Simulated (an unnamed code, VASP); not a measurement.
# Cross-check of NbC (Niobocarbide) between VASP and the unnamed code, part 2 of 2

Wanted: the spread between two codes on one cell, functional and k mesh. The cell is taken from a series of runs on this material, whose earlier steps may have relaxed, scaled, displaced or heated it; both programs get it as it stands.

VASP 6.6.1 and the unnamed code.

So far: The structure; the unnamed code: zone-centre phonons, PBE.

**3. VASP: zone-centre phonons, PBE**

Level of this step: PBE; plane waves and PAW (Nb_sv, C) (VASP).

The same cell, functional, mesh and smearing now go to VASP, with its own data sets.

Lines of VASP's logs that name or quote its potential files are left out.

The input, INCAR:

```
SYSTEM = NbC
PREC = Accurate
ENCUT = 600
EDIFF = 1E-08
NELM = 120
ISMEAR = 1
SIGMA = 0.15
LREAL = .FALSE.
ALGO = Normal
GGA = PE
NBANDS = 14
LASPH = .TRUE.
LORBIT = 11
LWAVE = .FALSE.
LCHARG = .FALSE.
ISIF = 2
IBRION = 8
GGA_COMPAT = .FALSE.
KPAR = 2
```

The input, POSCAR:

```
NbC
1.0
    0.0000000000      2.2424821636      2.2424821636
    2.2424821636      0.0000000000      2.2424821636
    2.2424821636      2.2424821636      0.0000000000
Nb C
1 1
Direct
    0.0000000000      0.0000000000      0.0000000000
    0.5000000000      0.5000000000      0.5000000000
```

The input, KPOINTS:

```
Automatic mesh
0
Gamma
16 16 16
0 0 0
```

PAW data sets: Nb_sv and C (PBE family, release 64).

Launch:

```bash
> mpirun -np 2 vasp_std
```

Numbers of over 12 decimals in the logs are rounded to 6 here.

The program printed:

```text
[banner, memory and clock lines left out]
running    2 mpi-ranks, on    1 nodes
 distrk:  each k-point on    1 cores,    2 groups
 distr:  one band on    1 cores,    1 groups

 POSCAR found type information on POSCAR NbC
 POSCAR found :  2 types and       2 ions
 LDA part: xc-table for (Slater+PW92), standard interpolation
 POSCAR, INCAR and KPOINTS ok, starting setup
 FFT: planning ... GRIDC
 FFT: planning ... GRID_SOFT
 FFT: planning ... GRID
 WAVECAR not read
 entering main loop
       N       E                     dE             d eps       ncg     rms          rms(c)
DAV:   1     0.156354821010E+03    0.15635E+03   -0.97075E+03  4068   0.135E+03
DAV:   2    -0.158206274961E+02   -0.17218E+03   -0.16407E+03  4678   0.453E+02
DAV:   3    -0.238103413928E+02   -0.79897E+01   -0.76440E+01  5864   0.827E+01
DAV:   4    -0.243141488820E+02   -0.50381E+00   -0.50298E+00  5914   0.200E+01
DAV:   5    -0.243258806035E+02   -0.11732E-01   -0.11727E-01  6006   0.254E+00    0.129E+01
DAV:   6    -0.206696706830E+02    0.36562E+01   -0.10061E+01  6172   0.333E+01    0.358E+00
DAV:   7    -0.205537848613E+02    0.11589E+00   -0.60693E-01  5240   0.868E+00    0.237E+00
DAV:   8    -0.205592248103E+02   -0.54399E-02   -0.19900E-01  6402   0.466E+00    0.168E+00
DAV:   9    -0.205456646347E+02    0.13560E-01   -0.46416E-02  5718   0.220E+00    0.333E-01
DAV:  10    -0.205461807824E+02   -0.51615E-03   -0.15165E-03  5242   0.464E-01    0.434E-02
DAV:  11    -0.205461492039E+02    0.31578E-04   -0.13479E-04  5826   0.101E-01    0.147E-02
DAV:  12    -0.205461486429E+02    0.56105E-06   -0.59261E-06  5218   0.269E-02    0.442E-03
DAV:  13    -0.205461484956E+02    0.14725E-06   -0.52941E-07  6420   0.880E-03    0.215E-03
DAV:  14    -0.205461485102E+02   -0.14604E-07   -0.14811E-07  5404   0.342E-03    0.205E-04
DAV:  15    -0.205461485087E+02    0.14825E-08   -0.42510E-09  3194   0.810E-04
   1 F= -.20546149E+02 E0= -.20546114E+02  d E =-.104788E-03
 Linear response reoptimize wavefunctions to high precision
DAV:   1    -0.205461485058E+02    0.29227E-08   -0.15522E-09  3978   0.484E-04
DAV:   2    -0.205461485058E+02   -0.14779E-10   -0.17252E-10  2822   0.135E-04
 Linear response DOF=           2
 Linear response progress:
  Degree of freedom:   1/  2
       N       E                     dE             d eps       ncg     rms          rms(c)
RMM:   1    -0.548508185682E+00   -0.54851E+00    0.51726E+00 10888   0.315E+01
RMM:   2    -0.460534583418E+00    0.87974E-01   -0.44959E-01 14864   0.558E+00    0.185E-01
RMM:   3    -0.460032350866E+00    0.50223E-03   -0.31491E-02 19300   0.149E+00    0.980E-02
RMM:   4    -0.459886556930E+00    0.14579E-03   -0.74122E-03 24016   0.506E-01    0.292E-02
RMM:   5    -0.460087094248E+00   -0.20054E-03   -0.10612E-03 24454   0.196E-01    0.204E-02
RMM:   6    -0.460016841780E+00    0.70252E-04   -0.36893E-04 23802   0.100E-01    0.487E-03
RMM:   7    -0.459920463785E+00    0.96378E-04   -0.16953E-04 24971   0.537E-02    0.421E-03
RMM:   8    -0.459921541022E+00   -0.10772E-05   -0.92488E-05 25145   0.310E-02    0.143E-03
RMM:   9    -0.459929735424E+00   -0.81944E-05   -0.47667E-05 25366   0.186E-02    0.264E-04
RMM:  10    -0.459940508935E+00   -0.10774E-04   -0.27345E-05 24609   0.124E-02    0.641E-04
RMM:  11    -0.459940272304E+00    0.23663E-06   -0.10718E-05 25985   0.849E-03    0.472E-04
RMM:  12    -0.459931169678E+00    0.91026E-05    0.60339E-06 22207   0.667E-03    0.577E-04
RMM:  13    -0.459941087101E+00   -0.99174E-05    0.34651E-06 21129   0.523E-03    0.485E-04
RMM:  14    -0.459949842831E+00   -0.87557E-05    0.20540E-06 23658   0.400E-03    0.175E-04
[...]
RMM:  25    -0.459957360650E+00   -0.44655E-06    0.33548E-06 24194   0.478E-04    0.857E-06
RMM:  26    -0.459957011115E+00    0.34953E-06    0.37498E-06 21621   0.421E-04    0.320E-05
RMM:  27    -0.459956907312E+00    0.10380E-06    0.47181E-06 24152   0.356E-04    0.401E-05
RMM:  28    -0.459957097648E+00   -0.19034E-06    0.25934E-06 24381   0.310E-04    0.470E-05
RMM:  29    -0.459956989493E+00    0.10816E-06    0.36793E-06 24524   0.274E-04    0.540E-05
RMM:  30    -0.459956956114E+00    0.33379E-07    0.34150E-06 23586   0.241E-04    0.594E-05
RMM:  31    -0.459957147779E+00   -0.19167E-06    0.25366E-06 23867   0.216E-04    0.600E-05
RMM:  32    -0.459957236492E+00   -0.88712E-07    0.22533E-06 24855   0.193E-04    0.605E-05
 first order change of Fermi-energy   0.15927E-03
 force on displaced ion       1 direction 1 : -10.585   0.000   0.000
 Linear response progress:
  Degree of freedom:   2/  2
       N       E                     dE             d eps       ncg     rms          rms(c)
RMM:   1    -0.126042566686E+00   -0.12604E+00   -0.26034E-02 23123   0.185E+00
RMM:   2    -0.118270932537E+00    0.77716E-02   -0.41510E-03 17031   0.557E-01    0.140E-01
RMM:   3    -0.118877264448E+00   -0.60633E-03   -0.16577E-03 19092   0.235E-01    0.666E-02
RMM:   4    -0.119868623308E+00   -0.99136E-03   -0.59065E-04 18250   0.147E-01    0.162E-02
RMM:   5    -0.119902830978E+00   -0.34208E-04   -0.16644E-04 21602   0.638E-02    0.540E-03
RMM:   6    -0.119936196990E+00   -0.33366E-04   -0.19078E-05 22552   0.201E-02    0.225E-03
RMM:   7    -0.119929083341E+00    0.71136E-05   -0.34648E-06 23665   0.818E-03    0.458E-04
RMM:   8    -0.119932338972E+00   -0.32556E-05   -0.61268E-07 24258   0.320E-03    0.228E-04
RMM:   9    -0.119932179172E+00    0.15980E-06   -0.12553E-07 24393   0.132E-03    0.500E-05
RMM:  10    -0.119931939015E+00    0.24016E-06   -0.24685E-08 23510   0.565E-04    0.295E-05
RMM:  11    -0.119932080448E+00   -0.14143E-06   -0.63864E-09 24511   0.239E-04    0.158E-05
RMM:  12    -0.119932031812E+00    0.48636E-07   -0.18280E-09 23816   0.111E-04    0.410E-06
RMM:  13    -0.119932034901E+00   -0.30890E-08   -0.12591E-09 24143   0.569E-05    0.294E-06
 first order change of Fermi-energy   0.20254E-03
 force on displaced ion       2 direction 1 : -10.574   0.000   0.000
 Linear response finished
```

Parts of OUTCAR (step 3):

```text
ion  position               nearest neighbor table
   1  0.000  0.000  0.000-   2 2.24   2 2.24   2 2.24   2 2.24   2 2.24   2 2.24
   2  0.500  0.500  0.500-   1 2.24   1 2.24   1 2.24   1 2.24   1 2.24   1 2.24

  LATTYP: Found a face centered cubic cell.
 ALAT       =     4.4849643272

 Subroutine GETGRP returns: Found 48 space group operations
 (whereof 48 operations were pure point group operations)

The static configuration has the point symmetry O_h .

 Found    145 irreducible k-points:

   k-points           NKPTS =    145   k-points in BZ     NKDIM =    145   number of bands    NBANDS=     14

   dimension x,y,z NGX =    28 NGY =   28 NGZ =   28
   dimension x,y,z NGXF=    56 NGYF=   56 NGZF=   56

   ENCUT  =  600.0 eV  44.10 Ry    6.64 a.u.   6.33  6.33  6.33*2*pi/ulx,y,z

   NELECT =      17.0000    total number of electrons

 k-points in reciprocal lattice and weights: Automatic mesh
   0.00000000  0.00000000  0.00000000       0.000
   0.06250000  0.00000000  0.00000000       0.002
   0.12500000  0.00000000  0.00000000       0.002
   0.18750000  0.00000000  0.00000000       0.002
   0.25000000  0.00000000  0.00000000       0.002
   0.31250000  0.00000000  0.00000000       0.002
   0.37500000  0.00000000  0.00000000       0.002
   0.43750000  0.00000000  0.00000000       0.002
   0.50000000  0.00000000  0.00000000       0.001
[...]
-0.31250000  0.50000000  0.18750000       0.003
  -0.25000000  0.50000000  0.25000000       0.001

 average (electrostatic) potential at core
       1 -77.0922       2 -42.5112

  Total       -0.0789999     -0.0789999     -0.0789999      0.0000000      0.0000000      0.0000000
  in kB       -5.6120317     -5.6120317     -5.6120317      0.0000000      0.0000000      0.0000000
  external PRESSURE =      -5.6120317 kB  Pullay stress =       0.0000000 kB

  energy-cutoff  :      600.00
  volume of cell :       22.55
      direct lattice vectors                 reciprocal lattice vectors
     0.000000000  2.242482164  2.242482164    -0.222967214  0.222967214  0.222967214
     2.242482164  0.000000000  2.242482164     0.222967214 -0.222967214  0.222967214
     2.242482164  2.242482164  0.000000000     0.222967214  0.222967214 -0.222967214

 POSITION                                       TOTAL-FORCE (eV/Angst)
 -----------------------------------------------------------------------------------
      0.00000      0.00000      0.00000        -0.000000      0.000000     -0.000000
      2.24248      2.24248      2.24248         0.000000     -0.000000      0.000000
 -----------------------------------------------------------------------------------
    total drift:                               -0.000000      0.000000      0.000000

 Eigenvectors and eigenvalues of the dynamical matrix
 ----------------------------------------------------

   1 f  =   15.588339 THz    97.944421 2PiTHz  519.971012 cm-1    64.468160 meV
             X         Y         Z           dx          dy          dz
      0.000000  0.000000  0.000000     0.107213    0.321080   -0.000000
      2.242482  2.242482  2.242482    -0.298025   -0.892521    0.000000

   2 f  =   15.588339 THz    97.944421 2PiTHz  519.971012 cm-1    64.468160 meV
             X         Y         Z           dx          dy          dz
      0.000000  0.000000  0.000000     0.000000    0.000000   -0.338507
      2.242482  2.242482  2.242482     0.000000    0.000000    0.940964

   3 f  =   15.588339 THz    97.944421 2PiTHz  519.971012 cm-1    64.468160 meV
             X         Y         Z           dx          dy          dz
      0.000000  0.000000  0.000000     0.321080   -0.107213   -0.000000
      2.242482  2.242482  2.242482    -0.892521    0.298025   -0.000000

   4 f/i=    0.002695 THz     0.016934 2PiTHz    0.089901 cm-1     0.011146 meV
             X         Y         Z           dx          dy          dz
      0.000000  0.000000  0.000000     0.797071    0.497836    0.047442
      2.242482  2.242482  2.242482     0.286742    0.179094    0.017067

   5 f/i=    0.002695 THz     0.016934 2PiTHz    0.089901 cm-1     0.011146 meV
             X         Y         Z           dx          dy          dz
      0.000000  0.000000  0.000000     0.499455   -0.796969   -0.028260
      2.242482  2.242482  2.242482     0.179676   -0.286705   -0.010166

   6 f/i=    0.002695 THz     0.016934 2PiTHz    0.089901 cm-1     0.011146 meV
             X         Y         Z           dx          dy          dz
      0.000000  0.000000  0.000000     0.025230    0.049120   -0.939342
      2.242482  2.242482  2.242482     0.009076    0.017671   -0.337923

 ELASTIC MODULI CONTR FROM IONIC RELAXATION (kBar)
 Direction    XX          YY          ZZ          XY          YZ          ZX
 --------------------------------------------------------------------------------
 XX           0.0000      0.0000      0.0000      0.0000      0.0000      0.0000
 YY           0.0000      0.0000      0.0000      0.0000      0.0000      0.0000
 ZZ           0.0000      0.0000      0.0000      0.0000      0.0000      0.0000
 XY           0.0000      0.0000      0.0000      0.0000      0.0000      0.0000
 YZ           0.0000      0.0000      0.0000      0.0000      0.0000      0.0000
 ZX           0.0000      0.0000      0.0000      0.0000      0.0000      0.0000
 --------------------------------------------------------------------------------
```

This run has no spin polarisation. Its electron count is odd, so without a moment it is a metal by construction.

**4. Differences**

Known differences besides the potentials themselves: VASP's run holds the zone centre alone; the cutoff is 420 eV in the unnamed code and 600 eV in VASP. Total energies have different zeros and are not compared.

Both answers:

| quantity | unnamed code | VASP | difference |
| --- | --- | --- | --- |
| optical mode 1 to 3 (cm⁻¹) | 520.8 | 520.0 | +0.15 % |

Modes are paired by rising frequency, not by their patterns, so a pair may set unlike modes beside each other; they are those without the splitting of longitudinal modes.

**5. Results**

```json
{"r.m.s. difference of the optical zone-centre modes, each program's sorted by frequency (zone-centre phonons, PBE)": "0.80 cm⁻¹"}
```

The r.m.s. difference of the optical zone-centre modes, each program's sorted by frequency is 0.80 cm⁻¹ (zone-centre phonons, PBE). How closely two codes agree says nothing of how well the functional describes the real material.

[Lines on the potential files, build, host, timing and source positions are cut from VASP's logs without a mark.]

[Logs are printed without paths, hosts, clocks, repeated set-up lines and the standing remarks that a program may print on its own settings, such as how far it seeks lower states.]

[Hosts, paths, dates, database ids (printed as entryN), source tags and the programs' standing remarks are cut or masked in the printed files.]

[VASP runs that did not converge can be left out without a line of their own.]
